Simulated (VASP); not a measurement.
CoPd3: single point with r2SCAN

Crystal: CoPd3.

```
Co Pd
1.0
     3.85038    0.00000    0.00000
     0.00000    3.85038    0.00000
     0.00000    0.00000    3.85038
Co Pd
1 3
Cartesian
  0.0000 0.0000 0.0000
  0.0000 1.9252 1.9252
  1.9252 0.0000 1.9252
  1.9252 1.9252 0.0000
```

| Property | Result |
| --- | --- |
| Program | VASP 6.6.1 |
| Task | single point |
| Functional | r2SCAN |
| Potentials or basis | VASP PAW PBE potentials, release 64 (Co, Pd) |
| Cutoff | 520 eV |
| k mesh | 2 × 2 × 2 |
| Occupations | fermi-dirac, width 0.15 eV |
| Spin | collinear spin, ferromagnetic start |
| Starting moments | [3.2, 0.0, 0.0, 0.0] μB |
| Dipole correction | no |
| Further INCAR settings | ALGO = Normal; EDIFF = 1e-06; NBANDS = 32 |

```
Pressure                                              : -0.3 GPa
Net moment                                            : 2.68 μB per cell
Site moments                                          : Co +1.95; Pd +0.27 μB
Valence electrons inside the program's atomic spheres : Co 7.95; Pd 9.54
```

Levels at points of the mesh, in eV from the Fermi level:
Spin up:
```
           k point  band 16  band 17  band 18  band 19  band 20  band 21  band 22  band 23  band 24  band 25
(0.00, 0.00, 0.00)    -1.13    -1.13    -0.62    -0.34    -0.34    -0.34     2.74     2.74     2.74     9.86
(0.50, 0.00, 0.00)    -2.28    -2.21    -1.95    -1.83    -1.31    -1.19    -0.33     8.17     8.17     8.26
(0.50, 0.50, 0.00)    -2.58    -2.32    -2.32    -2.02    -1.89     0.80     1.03     1.83     1.83    11.12
(0.50, 0.50, 0.50)    -1.18    -1.18    -0.64    -0.64    -0.64     0.30     0.30     0.30     0.83     6.06
```
Spin down:
| k point | band 14 | band 15 | band 16 | band 17 | band 18 | band 19 | band 20 | band 21 |
| --- | --- | --- | --- | --- | --- | --- | --- | --- |
| (0.00, 0.00, 0.00) | 0.17 | 0.17 | 0.17 | 0.37 | 0.37 | 0.89 | 0.89 | 0.89 |
| (0.50, 0.00, 0.00) | -1.90 | -1.74 | -1.06 | -0.32 | -0.32 | -0.25 | 0.03 | 0.17 |
| (0.50, 0.50, 0.00) | -2.36 | -1.73 | -1.57 | -1.55 | -0.32 | -0.12 | -0.12 | 1.92 |
| (0.50, 0.50, 0.50) | -0.23 | -0.23 | 0.11 | 0.11 | 0.11 | 0.45 | 0.45 | 0.53 |

Wall time 97 s on 1 thread of AMD EPYC 9R45 96-Core Processor (Zen 5), with other jobs on the host, peak memory 0.17 GiB.

Caveat: the k points lie up to 0.82 Å⁻¹ apart; the PAW data sets were made with another functional, which shifts forces and pressure a little.
